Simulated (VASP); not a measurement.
# Dielectric function of KBr, part 2 of 3

What does the band structure of KBr give for its optical response? The cell is of the rock-salt type, one of the forms listed for this formula. The start is a cell from a database of measured crystal structures.

VASP 6.6.1, plane waves and PAW; the level of theory is named at each step.

So far, gap on the k-mesh (eV): step 2 (ground state) 4.43; step 3 (spectrum) 4.43.

## (4) Static response with local fields

Level of this step: PBE; plane waves and PAW (Br, K_sv) (VASP).

Perturbation theory (LEPSILON) gives the dielectric tensor with local fields, and the Born charges.

File INCAR:

```
SYSTEM = KBr
PREC = Accurate
ENCUT = 400
EDIFF = 1E-08
NELM = 100
ISMEAR = 0
SIGMA = 0.01
LREAL = .FALSE.
ALGO = Normal
GGA = PE
NBANDS = 14
LWAVE = .FALSE.
LCHARG = .FALSE.
KPAR = 4
LEPSILON = .TRUE.
```

File POSCAR:

```
KBr
1.0
    0.0000000000      3.3000000000      3.3000000000
    3.3000000000      0.0000000000      3.3000000000
    3.3000000000      3.3000000000      0.0000000000
Br K
1 1
Direct
    0.5000000000      0.5000000000      0.5000000000
    0.0000000000      0.0000000000      0.0000000000
```

File KPOINTS:

```
Automatic mesh
0
Gamma
9 9 9
0 0 0
```

PAW data sets: Br and K_sv (PBE family, release 64).

The run is started by

```bash
$ mpirun -np 4 vasp_std
```

What it wrote:

```text
[... set-up lines as in an earlier step ...]
 entering main loop
       N       E                     dE             d eps       ncg     rms          rms(c)
DAV:   1     0.842909047264E+02    0.84291E+02   -0.60612E+03   980   0.823E+02
DAV:   2    -0.126958632079E+01   -0.85560E+02   -0.79411E+02  1216   0.215E+02
DAV:   3    -0.618515939567E+01   -0.49156E+01   -0.48914E+01  1334   0.470E+01
DAV:   4    -0.638632359478E+01   -0.20116E+00   -0.20108E+00  1528   0.824E+00
DAV:   5    -0.638768577235E+01   -0.13622E-02   -0.13622E-02  1316   0.742E-01    0.313E+00
DAV:   6    -0.621595984315E+01    0.17173E+00   -0.24351E-01  1232   0.237E+00    0.230E+00
DAV:   7    -0.620461063517E+01    0.11349E-01   -0.11981E-01  1280   0.184E+00    0.104E+00
DAV:   8    -0.621363216849E+01   -0.90215E-02   -0.13097E-02  1084   0.836E-01    0.118E-01
DAV:   9    -0.621437034439E+01   -0.73818E-03   -0.78865E-04  1346   0.172E-01    0.791E-02
DAV:  10    -0.621472431772E+01   -0.35397E-03   -0.39375E-04   980   0.119E-01    0.148E-02
DAV:  11    -0.621473343667E+01   -0.91190E-05   -0.24256E-05  1358   0.276E-02    0.456E-03
DAV:  12    -0.621473625516E+01   -0.28185E-05   -0.40785E-06   998   0.139E-02    0.330E-03
DAV:  13    -0.621473624084E+01    0.14327E-07   -0.27664E-07  1354   0.290E-03    0.525E-04
DAV:  14    -0.621473630915E+01   -0.68315E-07   -0.72660E-08  1022   0.158E-03    0.411E-04
DAV:  15    -0.621473630357E+01    0.55843E-08   -0.20998E-09   792   0.281E-04
   1 F= -.62147363E+01 E0= -.62147363E+01  d E =-.270830-118
 Linear response reoptimize wavefunctions to high precision
DAV:   1    -0.621473630562E+01   -0.20470E-08   -0.22644E-09  1178   0.235E-04
DAV:   2    -0.621473630568E+01   -0.69349E-10   -0.42254E-11   562   0.479E-05
 Linear response G [H, r] |phi>, progress :
  Direction:   1
       N       E                     dE             d eps       ncg     rms
RMM:   1    -0.562757702733E+02   -0.56276E+02    0.35857E+02  1943   0.978E+01
RMM:   2    -0.580597701839E+02   -0.17840E+01   -0.67771E+00  1852   0.192E+01
RMM:   3    -0.583878094829E+02   -0.32804E+00   -0.18579E+00  2234   0.595E+00
RMM:   4    -0.584352918928E+02   -0.47482E-01   -0.38068E-01  2306   0.199E+00
RMM:   5    -0.584458414673E+02   -0.10550E-01   -0.86135E-02  2328   0.866E-01
RMM:   6    -0.584479003640E+02   -0.20589E-02   -0.20538E-02  2363   0.385E-01
RMM:   7    -0.584484188666E+02   -0.51850E-03   -0.66783E-03  2411   0.189E-01
RMM:   8    -0.584485796465E+02   -0.16078E-03    0.55435E-03  2378   0.878E-02
RMM:   9    -0.584486238508E+02   -0.44204E-04    0.42222E-03  2422   0.409E-02
RMM:  10    -0.584486336992E+02   -0.98484E-05    0.18956E-03  2382   0.208E-02
RMM:  11    -0.584486363816E+02   -0.26824E-05   -0.30262E-04  2340   0.115E-02
RMM:  12    -0.584486373278E+02   -0.94615E-06    0.83399E-04  2286   0.593E-03
RMM:  13    -0.584486376182E+02   -0.29038E-06    0.12490E-04  2183   0.339E-03
RMM:  14    -0.584486377117E+02   -0.93555E-07    0.15950E-04  2000   0.214E-03
RMM:  15    -0.584486377736E+02   -0.61855E-07    0.17891E-04  1767   0.142E-03
RMM:  16    -0.584486377643E+02    0.92518E-08    0.12230E-04  1559   0.103E-03
RMM:  17    -0.584486378042E+02   -0.39897E-07    0.13400E-04  1451   0.813E-04
RMM:  18    -0.584486377589E+02    0.45313E-07    0.12964E-04  1380   0.682E-04
RMM:  19    -0.584486378093E+02   -0.50441E-07    0.13520E-04  1321   0.602E-04
RMM:  20    -0.584486377536E+02    0.55741E-07    0.13217E-04  1274   0.556E-04
RMM:  21    -0.584486378110E+02   -0.57362E-07    0.13777E-04  1233   0.525E-04
RMM:  22    -0.584486377453E+02    0.65659E-07    0.13746E-04  1167   0.505E-04
RMM:  23    -0.584486378123E+02   -0.67002E-07    0.14105E-04  1117   0.493E-04
RMM:  24    -0.584486377504E+02    0.61925E-07    0.13921E-04  1080   0.486E-04
 Linear response G [H, r] |phi>, progress :
  Direction:   2
       N       E                     dE             d eps       ncg     rms
RMM:   1    -0.539263696302E+02   -0.53926E+02    0.37959E+02  1979   0.996E+01
RMM:   2    -0.560857756700E+02   -0.21594E+01   -0.59641E+00  1859   0.191E+01
RMM:   3    -0.563458544921E+02   -0.26008E+00   -0.14366E+00  2260   0.577E+00
RMM:   4    -0.563850753992E+02   -0.39221E-01   -0.30438E-01  2333   0.189E+00
RMM:   5    -0.563943782795E+02   -0.93029E-02   -0.74883E-02  2326   0.825E-01
RMM:   6    -0.563961811856E+02   -0.18029E-02   -0.20564E-02  2399   0.374E-01
RMM:   7    -0.563966910800E+02   -0.50989E-03   -0.50272E-03  2426   0.183E-01
RMM:   8    -0.563968517885E+02   -0.16071E-03    0.39238E-03  2400   0.915E-02
RMM:   9    -0.563969012107E+02   -0.49422E-04    0.26617E-03  2458   0.440E-02
RMM:  10    -0.563969151651E+02   -0.13954E-04    0.12021E-03  2409   0.208E-02
RMM:  11    -0.563969187688E+02   -0.36038E-05    0.31175E-04  2382   0.113E-02
RMM:  12    -0.563969196647E+02   -0.89592E-06    0.85195E-05  2340   0.607E-03
RMM:  13    -0.563969199665E+02   -0.30178E-06   -0.52978E-04  2232   0.329E-03
RMM:  14    -0.563969200657E+02   -0.99184E-07    0.52543E-05  1976   0.204E-03
RMM:  15    -0.563969200941E+02   -0.28339E-07   -0.67290E-06  1710   0.132E-03
RMM:  16    -0.563969201230E+02   -0.28963E-07   -0.77938E-06  1517   0.925E-04
RMM:  17    -0.563969201337E+02   -0.10635E-07   -0.15420E-05  1395   0.688E-04
RMM:  18    -0.563969201349E+02   -0.12134E-08   -0.16136E-05  1346   0.550E-04
RMM:  19    -0.563969201411E+02   -0.61874E-08   -0.19000E-05  1283   0.464E-04
RMM:  20    -0.563969201324E+02    0.86126E-08   -0.14849E-05  1268   0.415E-04
RMM:  21    -0.563969201401E+02   -0.76940E-08   -0.18185E-05  1210   0.383E-04
RMM:  22    -0.563969201299E+02    0.10200E-07   -0.15297E-05  1164   0.363E-04
RMM:  23    -0.563969201401E+02   -0.10165E-07   -0.13134E-05  1120   0.351E-04
RMM:  24    -0.563969201288E+02    0.11297E-07   -0.13154E-05  1067   0.343E-04
RMM:  25    -0.563969201406E+02   -0.11802E-07   -0.13872E-05  1025   0.339E-04
 Linear response G [H, r] |phi>, progress :
  Direction:   3
       N       E                     dE             d eps       ncg     rms
RMM:   1    -0.528633818245E+02   -0.52863E+02    0.38724E+02  1986   0.958E+01
RMM:   3    -0.551085307484E+02   -0.30853E+00   -0.19575E+00  2133   0.549E+00
RMM:   4    -0.551464001941E+02   -0.37869E-01   -0.46801E-01  2199   0.184E+00
RMM:   5    -0.551556659672E+02   -0.92658E-02   -0.11870E-01  2251   0.856E-01
RMM:   6    -0.551581141849E+02   -0.24482E-02   -0.31177E-02  2304   0.403E-01
RMM:   7    -0.551588362314E+02   -0.72205E-03   -0.98161E-03  2240   0.200E-01
RMM:   8    -0.551590314496E+02   -0.19522E-03    0.31997E-03  2202   0.891E-02
RMM:   9    -0.551590728124E+02   -0.41363E-04    0.39978E-03  2168   0.436E-02
[...]
RMM:  12    -0.369366886969E+00    0.33004E-09   -0.10305E-06  1887   0.864E-05
RMM:  13    -0.369366879703E+00    0.72670E-08   -0.21635E-07  1539   0.560E-05
RMM:  14    -0.369366877003E+00    0.26995E-08   -0.46469E-08  1291   0.479E-05
 change of polarisation eV/A/(eV/A) component  2 :     0.102     0.739    -0.070
 dielectric tensor                  component  2 :     0.257     2.860    -0.177
 Linear response to external field (no local field effect), progress :
  Direction:   3
       N       E                     dE             d eps       ncg     rms          rms(c)
RMM:   1    -0.296237722936E+00   -0.29624E+00   -0.52724E-01  2144   0.312E+00
RMM:   2    -0.307852100460E+00   -0.11614E-01   -0.37560E-02  2093   0.741E-01
RMM:   3    -0.310239433369E+00   -0.23873E-02   -0.44341E-03  2225   0.245E-01
RMM:   4    -0.310525918941E+00   -0.28649E-03   -0.56718E-04  2240   0.814E-02
RMM:   5    -0.310563217023E+00   -0.37298E-04   -0.93359E-05  2198   0.321E-02
RMM:   6    -0.310569919769E+00   -0.67027E-05   -0.18214E-05  2142   0.134E-02
RMM:   7    -0.310571120508E+00   -0.12007E-05    0.13360E-05  2112   0.582E-03
RMM:   8    -0.310571335067E+00   -0.21456E-06   -0.36078E-05  2123   0.256E-03
RMM:   9    -0.310571371636E+00   -0.36570E-07    0.96359E-07  2078   0.109E-03
RMM:  10    -0.310571376846E+00   -0.52096E-08   -0.82592E-06  2016   0.436E-04
RMM:  11    -0.310571377833E+00   -0.98665E-09    0.14865E-07  1848   0.189E-04
RMM:  12    -0.310571378012E+00   -0.17921E-09   -0.14413E-06  1677   0.940E-05
RMM:  13    -0.310571375136E+00    0.28756E-08    0.83204E-08  1368   0.561E-05
 change of polarisation eV/A/(eV/A) component  3 :     0.048    -0.070     0.621
 dielectric tensor                  component  3 :     0.122    -0.177     2.564
 Linear response to external field, progress :
  Direction:   1
       N       E                     dE             d eps       ncg     rms          rms(c)
RMM:   1    -0.344009044745E+00   -0.34401E+00   -0.71906E-01  4669   0.324E+00
RMM:   2    -0.358977297326E+00   -0.14968E-01   -0.41713E-02  4532   0.804E-01    0.136E+00
RMM:   3    -0.320870152620E+00    0.38107E-01   -0.67336E-02  4005   0.127E+00    0.658E-01
RMM:   4    -0.336362683670E+00   -0.15493E-01   -0.54408E-02  4124   0.106E+00    0.183E-01
RMM:   5    -0.352806057999E+00   -0.16443E-01   -0.33101E-03  4355   0.351E-01    0.296E-02
RMM:   6    -0.355307965632E+00   -0.25019E-02   -0.12656E-03  4877   0.149E-01    0.243E-02
RMM:   7    -0.356134388189E+00   -0.82642E-03   -0.22322E-04  4726   0.673E-02    0.141E-02
RMM:   8    -0.356442043906E+00   -0.30766E-03   -0.12065E-04  4900   0.372E-02    0.552E-03
RMM:   9    -0.356486583275E+00   -0.44539E-04   -0.46446E-05  4869   0.197E-02    0.201E-03
RMM:  10    -0.356490126127E+00   -0.35429E-05   -0.31628E-05  5203   0.897E-03    0.117E-03
RMM:  11    -0.356489158296E+00    0.96783E-06   -0.74813E-06  5195   0.364E-03    0.151E-03
RMM:  12    -0.356488589486E+00    0.56881E-06   -0.37790E-06  5272   0.157E-03    0.171E-03
RMM:  13    -0.356487687607E+00    0.90188E-06   -0.11714E-06  4216   0.189E-03    0.140E-03
RMM:  14    -0.356486906648E+00    0.78096E-06   -0.25027E-08  4705   0.578E-04    0.104E-03
RMM:  15    -0.356486634894E+00    0.27175E-06    0.14105E-07  4788   0.324E-04    0.721E-04
RMM:  16    -0.356485914618E+00    0.72028E-06    0.17847E-07  4439   0.208E-04    0.389E-04
RMM:  17    -0.356485541660E+00    0.37296E-06    0.15357E-07  4139   0.107E-04    0.214E-04
RMM:  18    -0.356485423698E+00    0.11796E-06   -0.25028E-08  3485   0.771E-05    0.773E-05
RMM:  19    -0.356485440827E+00   -0.17129E-07    0.41315E-08  2785   0.516E-05    0.326E-05
RMM:  20    -0.356485440855E+00   -0.27463E-10    0.30966E-09  2139   0.464E-05    0.129E-05
 change of polarisation eV/A/(eV/A) component  1 :     0.617     0.061     0.021
 dielectric tensor                  component  1 :     2.552     0.154     0.053
 Linear response to external field, progress :
  Direction:   2
       N       E                     dE             d eps       ncg     rms          rms(c)
RMM:   1    -0.343845595895E+00   -0.34385E+00   -0.71743E-01  4679   0.324E+00
RMM:   2    -0.358982973212E+00   -0.15137E-01   -0.41735E-02  4560   0.809E-01    0.136E+00
RMM:   3    -0.320865383998E+00    0.38118E-01   -0.67297E-02  4018   0.127E+00    0.658E-01
RMM:   4    -0.336369438400E+00   -0.15504E-01   -0.54552E-02  4145   0.106E+00    0.183E-01
RMM:   5    -0.352788200097E+00   -0.16419E-01   -0.33095E-03  4379   0.352E-01    0.296E-02
RMM:   6    -0.355308180677E+00   -0.25200E-02   -0.12761E-03  4911   0.150E-01    0.243E-02
RMM:   7    -0.356133755120E+00   -0.82557E-03   -0.22519E-04  4754   0.681E-02    0.142E-02
RMM:   8    -0.356440788991E+00   -0.30703E-03   -0.14849E-04  4938   0.376E-02    0.558E-03
RMM:   9    -0.356486649703E+00   -0.45861E-04   -0.45645E-05  4915   0.200E-02    0.199E-03
RMM:  10    -0.356489956176E+00   -0.33065E-05   -0.37614E-05  5238   0.916E-03    0.120E-03
RMM:  11    -0.356488740057E+00    0.12161E-05   -0.17545E-05  5252   0.374E-03    0.164E-03
RMM:  12    -0.356487927209E+00    0.81285E-06   -0.65530E-06  5267   0.163E-03    0.172E-03
RMM:  13    -0.356486286379E+00    0.16408E-05   -0.14852E-06  4311   0.173E-03    0.111E-03
RMM:  14    -0.356486388098E+00   -0.10172E-06   -0.76343E-07  4836   0.568E-04    0.872E-04
RMM:  15    -0.356486264786E+00    0.12331E-06   -0.27248E-07  5041   0.269E-04    0.683E-04
RMM:  16    -0.356485870881E+00    0.39391E-06   -0.11096E-07  4344   0.180E-04    0.349E-04
RMM:  17    -0.356485408688E+00    0.46219E-06    0.21601E-07  4031   0.107E-04    0.157E-04
RMM:  18    -0.356485402191E+00    0.64971E-08    0.56521E-08  3428   0.682E-05    0.686E-05
 change of polarisation eV/A/(eV/A) component  2 :     0.040     0.617    -0.013
 dielectric tensor                  component  2 :     0.101     2.552    -0.034
 Linear response to external field, progress :
  Direction:   3
       N       E                     dE             d eps       ncg     rms          rms(c)
RMM:   1    -0.343836079927E+00   -0.34384E+00   -0.71733E-01  4679   0.324E+00
RMM:   2    -0.358980909789E+00   -0.15145E-01   -0.41725E-02  4562   0.809E-01    0.136E+00
RMM:   3    -0.320865116268E+00    0.38116E-01   -0.67292E-02  4017   0.127E+00    0.658E-01
RMM:   4    -0.336369876812E+00   -0.15505E-01   -0.54559E-02  4145   0.106E+00    0.183E-01
RMM:   5    -0.352787074849E+00   -0.16417E-01   -0.33093E-03  4378   0.352E-01    0.296E-02
RMM:   6    -0.355308024234E+00   -0.25209E-02   -0.12766E-03  4911   0.150E-01    0.243E-02
RMM:   7    -0.356133615045E+00   -0.82559E-03   -0.22597E-04  4749   0.681E-02    0.142E-02
RMM:   8    -0.356441526698E+00   -0.30791E-03   -0.11053E-04  4947   0.376E-02    0.557E-03
RMM:   9    -0.356486393390E+00   -0.44867E-04   -0.23288E-05  4904   0.199E-02    0.203E-03
RMM:  10    -0.356489959361E+00   -0.35660E-05   -0.18752E-05  5236   0.911E-03    0.119E-03
RMM:  11    -0.356489004969E+00    0.95439E-06   -0.22843E-06  5259   0.371E-03    0.150E-03
RMM:  12    -0.356488455804E+00    0.54917E-06   -0.16472E-06  5286   0.158E-03    0.170E-03
RMM:  13    -0.356487656378E+00    0.79943E-06   -0.20738E-06  4233   0.192E-03    0.148E-03
RMM:  14    -0.356487086203E+00    0.57017E-06   -0.14442E-07  4755   0.574E-04    0.107E-03
RMM:  15    -0.356486716762E+00    0.36944E-06   -0.17313E-07  4860   0.331E-04    0.737E-04
RMM:  16    -0.356485951875E+00    0.76489E-06    0.22796E-07  4464   0.226E-04    0.381E-04
RMM:  17    -0.356485541656E+00    0.41022E-06    0.21786E-07  4257   0.113E-04    0.209E-04
RMM:  18    -0.356485413597E+00    0.12806E-06   -0.47402E-09  3634   0.808E-05    0.786E-05
RMM:  19    -0.356485424919E+00   -0.11321E-07    0.34855E-08  2837   0.506E-05    0.323E-05
RMM:  20    -0.356485412863E+00    0.12056E-07    0.50556E-10  2024   0.443E-05    0.166E-05
RMM:  21    -0.356485415362E+00   -0.24988E-08    0.78288E-11  1789   0.439E-05    0.134E-05
 change of polarisation eV/A/(eV/A) component  3 :    -0.000     0.027     0.617
 dielectric tensor                  component  3 :    -0.000     0.068     2.552
 Born effective charges drift removed
```

Run time: 73 s. Hardware: 4 MPI ranks of Intel Xeon 6975P-C (Granite Rapids), shared host; peak memory 1.1 GiB.

Parts of OUTCAR (step 4):

```text
The static configuration has the point symmetry O_h .

 Found     35 irreducible k-points:

   k-points           NKPTS =     35   k-points in BZ     NKDIM =     35   number of bands    NBANDS=     14

   NELECT =      16.0000    total number of electrons

  Total        0.3298850      0.3298850      0.3298850      0.0000000     -0.0000000     -0.0000000
  in kB        7.3536226      7.3536226      7.3536226      0.0000000     -0.0000000     -0.0000000
  external PRESSURE =       7.3536226 kB  Pullay stress =       0.0000000 kB

 MACROSCOPIC STATIC DIELECTRIC TENSOR (including local field effects in DFT)
 ------------------------------------------------------
           2.552318     0.000000    -0.000000
          -0.000000     2.552318     0.000000
           0.000000     0.000000     2.552318
 ------------------------------------------------------

 PIEZOELECTRIC TENSOR (including local field effects)  for field in x, y, z        (C/m^2)
          XX          YY          ZZ          XY          YZ          ZX
  --------------------------------------------------------------------------------
  x     0.00000     0.00000     0.00000     0.00000     0.00000     0.00000
  y     0.00000     0.00000     0.00000     0.00000     0.00000     0.00000
  z     0.00000     0.00000     0.00000     0.00000     0.00000     0.00000

 BORN EFFECTIVE CHARGES (including local field effects) (in |e|, cummulative output)
 ---------------------------------------------------------------------------------
 ion    1
    1    -1.12679    -0.00000     0.00000
    2     0.00000    -1.12679     0.00000
    3     0.00000     0.00000    -1.12679
 ion    2
    1     1.12679     0.00000     0.00000
    2    -0.00000     1.12679     0.00000
    3     0.00000     0.00000     1.12679

[... 8 parts as in an earlier step ...]

[... 1 further part left out ...]
```

Energies printed during the response cycles are not total energies of the cell.

Numbers from this step:

```
Fermi energy : -1.578 eV
pressure     : 0.7354 GPa
```

Electronic dielectric tensor with local fields:

```
2.55 0.00 0.00
0.00 2.55 0.00
0.00 0.00 2.55
```

Born effective charge (e), principal values of the symmetric part by kind of site:

```csv
atom,atoms with these values,low,middle,high,mean
Br1,1,-1.13,-1.13,-1.13,-1.13
K2,1,1.13,1.13,1.13,1.13
```

In full for K2:

```
1.13 0.00 0.00
0.00 1.13 0.00
0.00 0.00 1.13
```

The mean electronic (clamped-ion) dielectric constant is 2.55.

(Part 2 of 3 ends here.)

[Lines on the potential files, build, host, timing and source positions are cut from VASP's logs without a mark.]

[Logs are printed without paths, hosts, clocks, repeated set-up lines and the standing remarks that a program may print on its own settings, such as how far it seeks lower states.]

[Hosts, paths, dates, database ids (printed as entryN), source tags and the programs' standing remarks are cut or masked in the printed files.]
